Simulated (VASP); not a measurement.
# LiHfSe2 (P3m1) in VASP: a series of runs

Runs on LiHfSe2. Level: PBEsol. Tasks: single point.

All numbers are computed with VASP 6.6.1; they aren't measurements. Logs are shortened: lines on timing, memory, paths and dates and some standing lists are left out, and cuts for length are marked.

### 1 The cell of the first run

The structure is trigonal, space group P3m1 (No. 156). The conventional cell has a = 3.760 Å, b = 3.760 Å, c = 7.091 Å, α = 90.00°, β = 90.00°, γ = 120.00°. Li (site symmetry 3m) has 6 Se at 2.64 to 2.85 Å as nearest neighbours. Hf (site symmetry 3m) has 6 Se at 2.86 to 2.87 Å as nearest neighbours. Se (site symmetry 3m) has 3 Li at 2.64 Å and 3 Hf at 2.87 Å as nearest neighbours. Se (site symmetry 3m) is surrounded by 3 Li at 2.85 Å and 3 Hf at 2.86 Å.

The cell comes from a database or a generator and needn't be the stable form of this composition.

### 2 Single point, PBEsol (strained and moved within a subgroup)

Contents of INCAR:

```
SYSTEM = LiHfSe2
PREC = Accurate
ENCUT = 520
EDIFF = 1E-6
ISMEAR = 0
SIGMA = 0.1
LREAL = .FALSE.
LASPH = .TRUE.
NELM = 100
ALGO = Fast
ISIF = 2
LWAVE = .FALSE.
LCHARG = .FALSE.
GGA = PS
NBANDS = 20
```

Contents of KPOINTS:

```
Automatic mesh
0
G
  12 12 6
  0 0 0
```

Contents of POSCAR:

```
LiHfSe2
1.0
    3.7595659522      0.0000000000      0.0000000000
   -1.8797829762      3.2558796218      0.0000000000
    0.0000000000      0.0000000000      7.0909675037
Li Hf Se
1 1 2
Direct
    0.0000000000      0.0000000000      0.4818619213
    0.0000000000      0.0000000000      0.0054430226
    0.3333333300      0.6666666700      0.2701298775
    0.6666666700      0.3333333300      0.7425651786
```

Potentials or basis: VASP PAW PBE potentials, release 64 (Li_sv, Hf_pv, Se).

The run is started by

```sh
$ cat potpaw_PBE.64/Li_sv/POTCAR potpaw_PBE.64/Hf_pv/POTCAR potpaw_PBE.64/Se/POTCAR > POTCAR
$ mpirun -np 1 vasp_std > vasp.out
```

OUTCAR:

```text
SYSTEM = LiHfSe2
   PREC = Accurate
   ENCUT = 520
   EDIFF = 1E-6
   ISMEAR = 0
   LREAL = .FALSE.
   LASPH = .TRUE.
   NELM = 100
   ISIF = 2
   GGA = PS

 ion  position               nearest neighbor table
   1  0.000  0.000  0.482-   3 2.64   3 2.64   3 2.64
   2  0.000  0.000  0.005-   4 2.86   4 2.86   4 2.86   3 2.87   3 2.87   3 2.87
   3  0.333  0.667  0.270-   1 2.64   1 2.64   1 2.64   2 2.87   2 2.87   2 2.87
   4  0.667  0.333  0.743-   2 2.86   2 2.86   2 2.86

  LATTYP: Found a hexagonal cell.
 ALAT       =     3.7595659522
 C/A-ratio  =     1.8861133423

  Lattice vectors:

 A1 = (   3.7595659522,   0.0000000000,   0.0000000000)
 A2 = (  -1.8797829762,   3.2558796218,   0.0000000000)
 A3 = (   0.0000000000,   0.0000000000,   7.0909675037)

Analysis of symmetry for initial positions (statically):
=====================================================================
 Subroutine PRICEL returns:
 Original cell was already a primitive cell.

 Routine SETGRP: Setting up the symmetry group for a
 hexagonal supercell.

 Subroutine GETGRP returns: Found  6 space group operations
 (whereof  6 operations were pure point group operations)
 out of a pool of 24 trial point group operations.

The static configuration has the point symmetry C_3v.

Analysis of symmetry for dynamics (positions and initial velocities):
=====================================================================
 Subroutine PRICEL returns:
 Original cell was already a primitive cell.

 Routine SETGRP: Setting up the symmetry group for a
 hexagonal supercell.

 Subroutine GETGRP returns: Found  6 space group operations
 (whereof  6 operations were pure point group operations)
 out of a pool of 24 trial point group operations.

The dynamic configuration has the point symmetry C_3v.

 Subroutine INISYM returns: Found  6 space group operations
 (whereof  6 operations are pure point group operations),
 and found     1 'primitive' translations

----------------------------------------------------------------------------------------

                                     Primitive cell

  volume of cell :      86.7984

  direct lattice vectors                    reciprocal lattice vectors
     3.759565952  0.000000000  0.000000000     0.265988152  0.153568331  0.000000000
    -1.879782976  3.255879622  0.000000000     0.000000000  0.307136662  0.000000000
     0.000000000  0.000000000  7.090967504     0.000000000  0.000000000  0.141024479

  length of vectors
     3.759565952  3.759565952  7.090967504     0.307136662  0.307136662  0.141024479

  position of ions in fractional coordinates (direct lattice)
     0.000000000  0.000000000  0.481861921
     0.000000000  0.000000000  0.005443023
     0.333333330  0.666666670  0.270129877
     0.666666670  0.333333330  0.742565179

  ion indices of the primitive-cell ions
   primitive index   ion index
                 1           1
                 2           2
                 3           3
                 4           4

----------------------------------------------------------------------------------------

 KPOINTS: Automatic mesh

Automatic generation of k-mesh.
 Grid dimensions read from file:
 generate k-points for:   12   12    6

 Generating k-lattice:

  Cartesian coordinates                     Fractional coordinates (reciprocal lattice)
     0.022165679  0.012797361  0.000000000     0.083333333  0.000000000  0.000000000
     0.000000000  0.025594722  0.000000000     0.000000000  0.083333333  0.000000000
     0.000000000  0.000000000  0.023504080     0.000000000  0.000000000  0.166666667

  Length of vectors
     0.025594722  0.025594722  0.023504080

  Shift w.r.t. Gamma in fractional coordinates (k-lattice)
     0.000000000  0.000000000  0.000000000

 Subroutine IBZKPT returns following result:
 ===========================================

 Found    100 irreducible k-points:

 Following reciprocal coordinates:
            Coordinates               Weight
  0.000000  0.000000  0.000000      1.000000
  0.083333 -0.000000  0.000000      6.000000
  0.166667 -0.000000  0.000000      6.000000
  0.250000 -0.000000  0.000000      6.000000
  0.333333 -0.000000  0.000000      6.000000
  0.416667 -0.000000  0.000000      6.000000
[... 16 lines left out ...]
  0.166667 -0.000000  0.166667      6.000000
  0.000000  0.166667  0.166667      6.000000
 [... further k-points ...]
   k-points           NKPTS =    100   k-points in BZ     NKDIM =    100   number of bands    NBANDS=     20
   number of dos      NEDOS =    301   number of ions     NIONS =      4
   total plane-waves  NPLWV =  42336
   dimension x,y,z NGX =    28 NGY =   28 NGZ =   54
   dimension x,y,z NGXF=    56 NGYF=   56 NGZF=  108
   ions per type =               1   1   2
   NGX,Y,Z   is equivalent  to a cutoff of  12.38, 12.38, 12.66 a.u.
   NGXF,Y,Z  is equivalent  to a cutoff of  24.76, 24.76, 25.32 a.u.
 SYSTEM =  LiHfSe2
   PREC   = accura    normal or accurate (medium, high low for compatibility)
   ISTART =      0    job   : 0-new  1-cont  2-samecut
   ICHARG =      2    charge: 1-file 2-atom 10-const
   ISPIN  =      1    spin polarized calculation?
   LNONCOLLINEAR =      F non collinear calculations
   LSORBIT =      F    spin-orbit coupling
   LASPH  =      T    aspherical Exc in radial PAW
   ENCUT  =  520.0 eV  38.22 Ry    6.18 a.u.   6.99  6.99 13.18*2*pi/ulx,y,z
   NELM   =    100;   NELMIN=  2; NELMDL= -5     # of ELM steps
   EDIFF  = 0.1E-05   stopping-criterion for ELM
   LREAL  =      F    real-space projection
   EDIFFG = 0.1E-04   stopping-criterion for IOM
   NSW    =      0    number of steps for IOM
   IBRION =     -1    ionic relax: 0-MD 1-quasi-New 2-CG
   NFREE  =      0    steps in history (QN), initial steepest desc. (CG)
   ISIF   =      2    stress and relaxation
   ISYM   =      2    0-nonsym 1-usesym 2-fastsym
   POTIM  = 0.5000    time-step for ionic-motion
   TEBEG  =    0.0;   TEEND  =   0.0 temperature during run
   PSTRESS=    0.0 pullay stress
   NELECT =      25.0000    total number of electrons
   NUPDOWN=      -1.0000    fix difference up-down
   EMIN   =  10.00;   EMAX   =-10.00  energy-range for DOS
   EFERMI =   0.00;   METHOD = LEGACY
   ISMEAR =     0;   SIGMA  =   0.10  broadening in eV -4-tet -1-fermi 0-gaus
   EFERMI_NEDOS =   21; number of points for ismear=-14 and -15
   IALGO  =     68    algorithm
   IMIX   =      4    mixing-type and parameters
     AMIX     =   0.40;   BMIX     =  1.00
     AMIX_MAG =   1.60;   BMIX_MAG =  1.00
  volume/ion in A,a.u.               =      21.70       146.44
  Fermi-wavevector in a.u.,A,eV,Ry     =   1.081146  2.043070 15.903531  1.168877
  Thomas-Fermi vector in A             =   2.217155
   LORBIT       =      0    0 simple, 1 ext, 2 COOP (PROOUT), +10 PAW based schemes
   GGA     = PS    functional components
   LHFCALC =     F    Hartree Fock is set to
   AEXX    =    0.0000 exact exchange contribution
   IVDW    =     0    specifies the selected vdW correction
   LEPSILON=     F    determine dielectric tensor
   LRPA    =     F    only Hartree local field effects (RPA)
 non-spin polarized calculation
 RMM-DIIS sequential band-by-band and
 Gauss-broadening in eV      SIGMA  =   0.10
  energy-cutoff  :      520.00
  volume of cell :       86.80
 maximum number of plane-waves:      2367
   NGX = 13   NGY = 13   NGZ = 27

 number of electron      25.0000008 magnetization

 Free energy of the ion-electron system (eV)
  ---------------------------------------------------
  ext. energy  EPLUGINS =         0.00000000
  ---------------------------------------------------
  free energy    TOTEN  =       -24.85262351 eV

  energy without entropy =      -24.84486049  energy(sigma->0) =      -24.84874200

 E-fermi :   4.0712     XC(G=0):  -9.7218

 val. band max:        4.0481243942   @ k =  -0.1667   0.4167   0.3333
 cond. band min:       4.0855129434   @ k =   0.2500   0.0833   0.1667
 fundamental gap:      0.0373885491
 Fermi energy:         4.0711931894

 k-point     1 :       0.0000    0.0000    0.0000
  band No.  band energies     occupation
      1     -42.0466      2.00000
      2     -27.9230      2.00000
      3     -27.9230      2.00000
      4     -27.9065      2.00000
      5     -10.0530      2.00000
      6      -9.2775      2.00000
[... 12 lines left out ...]
     19       7.5539      0.00000
     20      10.6291      0.00000

 k-point     2 :       0.0833   -0.0000    0.0000
  band No.  band energies     occupation
      1     -42.0465      2.00000
      2     -27.9302      2.00000
      3     -27.9247      2.00000
      4     -27.9052      2.00000
      5      -9.9975      2.00000
      6      -9.2522      2.00000
[... 12 lines left out ...]
     19       8.1432      0.00000
     20      10.5946      0.00000

 k-point     3 :       0.1667   -0.0000    0.0000
  band No.  band energies     occupation
      1     -42.0463      2.00000
      2     -27.9500      2.00000
      3     -27.9294      2.00000
      4     -27.9016      2.00000
      5      -9.8400      2.00000
      6      -9.1813      2.00000
[... 12 lines left out ...]
     19       8.9406      0.00000
     20      10.6858      0.00000

 k-point     4 :       0.2500   -0.0000    0.0000
  band No.  band energies     occupation
      1     -42.0461      2.00000
      2     -27.9769      2.00000
      3     -27.9359      2.00000
      4     -27.8966      2.00000
      5      -9.6096      2.00000
      6      -9.0797      2.00000
[... 429 lines left out ...]
 k-point    23 :       0.1667   -0.0000    0.1667
  band No.  band energies     occupation
      1     -42.0463      2.00000
      2     -27.9500      2.00000
      3     -27.9294      2.00000
      4     -27.9016      2.00000
      5      -9.8048      2.00000
      6      -9.2288      2.00000
[... 12 lines left out ...]
     19       9.0423      0.00000
     20      10.7194      0.00000

 k-point    24 :       0.0000    0.1667    0.1667
  band No.  band energies     occupation
      1     -42.0463      2.00000
      2     -27.9500      2.00000
      3     -27.9294      2.00000
      4     -27.9016      2.00000
      5      -9.8117      2.00000
      6      -9.2192      2.00000
[... 12 lines left out ...]
     19       8.9608      0.00000
     20      10.4747      0.00000

 [... further k-points ...]

------------------------ aborting loop because EDIFF is reached ----------------------------------------

  FORCE on cell =-STRESS in cart. coord.  units (eV):
  Direction    XX          YY          ZZ          XY          YZ          ZX
  --------------------------------------------------------------------------------------
  -------------------------------------------------------------------------------------
  Total       -4.5723402     -4.5723402     -8.3036213      0.0000000      0.0000000      0.0000000
  in kB      -84.3990537    -84.3990537   -153.2733227      0.0000000      0.0000000      0.0000000
  external PRESSURE =    -107.3571434 kB  Pullay stress =       0.0000000 kB

 VOLUME and BASIS-vectors are now :
 -----------------------------------------------------------------------------
  energy-cutoff  :      520.00
  volume of cell :       86.80
      direct lattice vectors                 reciprocal lattice vectors
     3.759565952  0.000000000  0.000000000     0.265988152  0.153568331  0.000000000
    -1.879782976  3.255879622  0.000000000     0.000000000  0.307136662  0.000000000
     0.000000000  0.000000000  7.090967504     0.000000000  0.000000000  0.141024479

 POSITION                                       TOTAL-FORCE (eV/Angst)
 -----------------------------------------------------------------------------------
      0.00000      0.00000      3.41687         0.000000     -0.000000      0.263869
      0.00000      0.00000      0.03860         0.000000     -0.000000     -0.235035
     -0.00000      2.17059      1.91548        -0.000000      0.000000     -1.827953
      1.87978      1.08529      5.26551         0.000000     -0.000000      1.799119
 -----------------------------------------------------------------------------------
    total drift:                               -0.000000      0.000000      0.000102

  FREE ENERGIE OF THE ION-ELECTRON SYSTEM (eV)
  ---------------------------------------------------
  free  energy   TOTEN  =       -24.8526235131 eV

  energy  without entropy=      -24.8448604925  energy(sigma->0) =      -24.84874200
```

Run time: 3.4 min. Hardware: 1 thread of AMD EPYC 9R45 (Zen 5), shared host; peak memory 0.29 GiB.

Results:

```yaml
Free_energy: -24.8526 eV
Largest_force: 1.828 eV/Å
Band_gap_on_the_k_mesh: none (metal or under the smearing width)
```

Forces in eV/Å, atoms in the order of the input:
```
Li   0.000  0.000  0.264
Hf   0.000  0.000 -0.235
Se   0.000  0.000 -1.828
Se   0.000  0.000  1.799
```

Levels at points of the mesh, in eV from the Fermi level:
| k point | band 10 | band 11 | band 12 | band 13 | band 14 | band 15 |
| --- | --- | --- | --- | --- | --- | --- |
| (0.00, 0.00, 0.00) | -2.23 | -1.04 | -1.04 | -0.30 | 0.83 | 0.83 |
| (0.50, 0.00, 0.00) | -3.78 | -2.83 | -2.31 | -0.70 | 2.24 | 2.65 |
| (0.00, 0.00, 0.50) | -2.44 | -1.13 | -1.13 | 0.41 | 0.79 | 0.79 |
| (0.50, 0.00, 0.50) | -3.08 | -2.77 | -1.91 | -0.99 | 2.05 | 2.65 |

Caveat: the cutoff is under 1.25 times the usual one of these potentials, so pressure, stress and relaxed cells hold a basis-set (Pulay) error; the PAW data sets were made with another functional, which shifts forces and pressure a little. Spin-orbit coupling is left out, which matters for the levels of Hf.

(Part 1 of 2 ends here.)
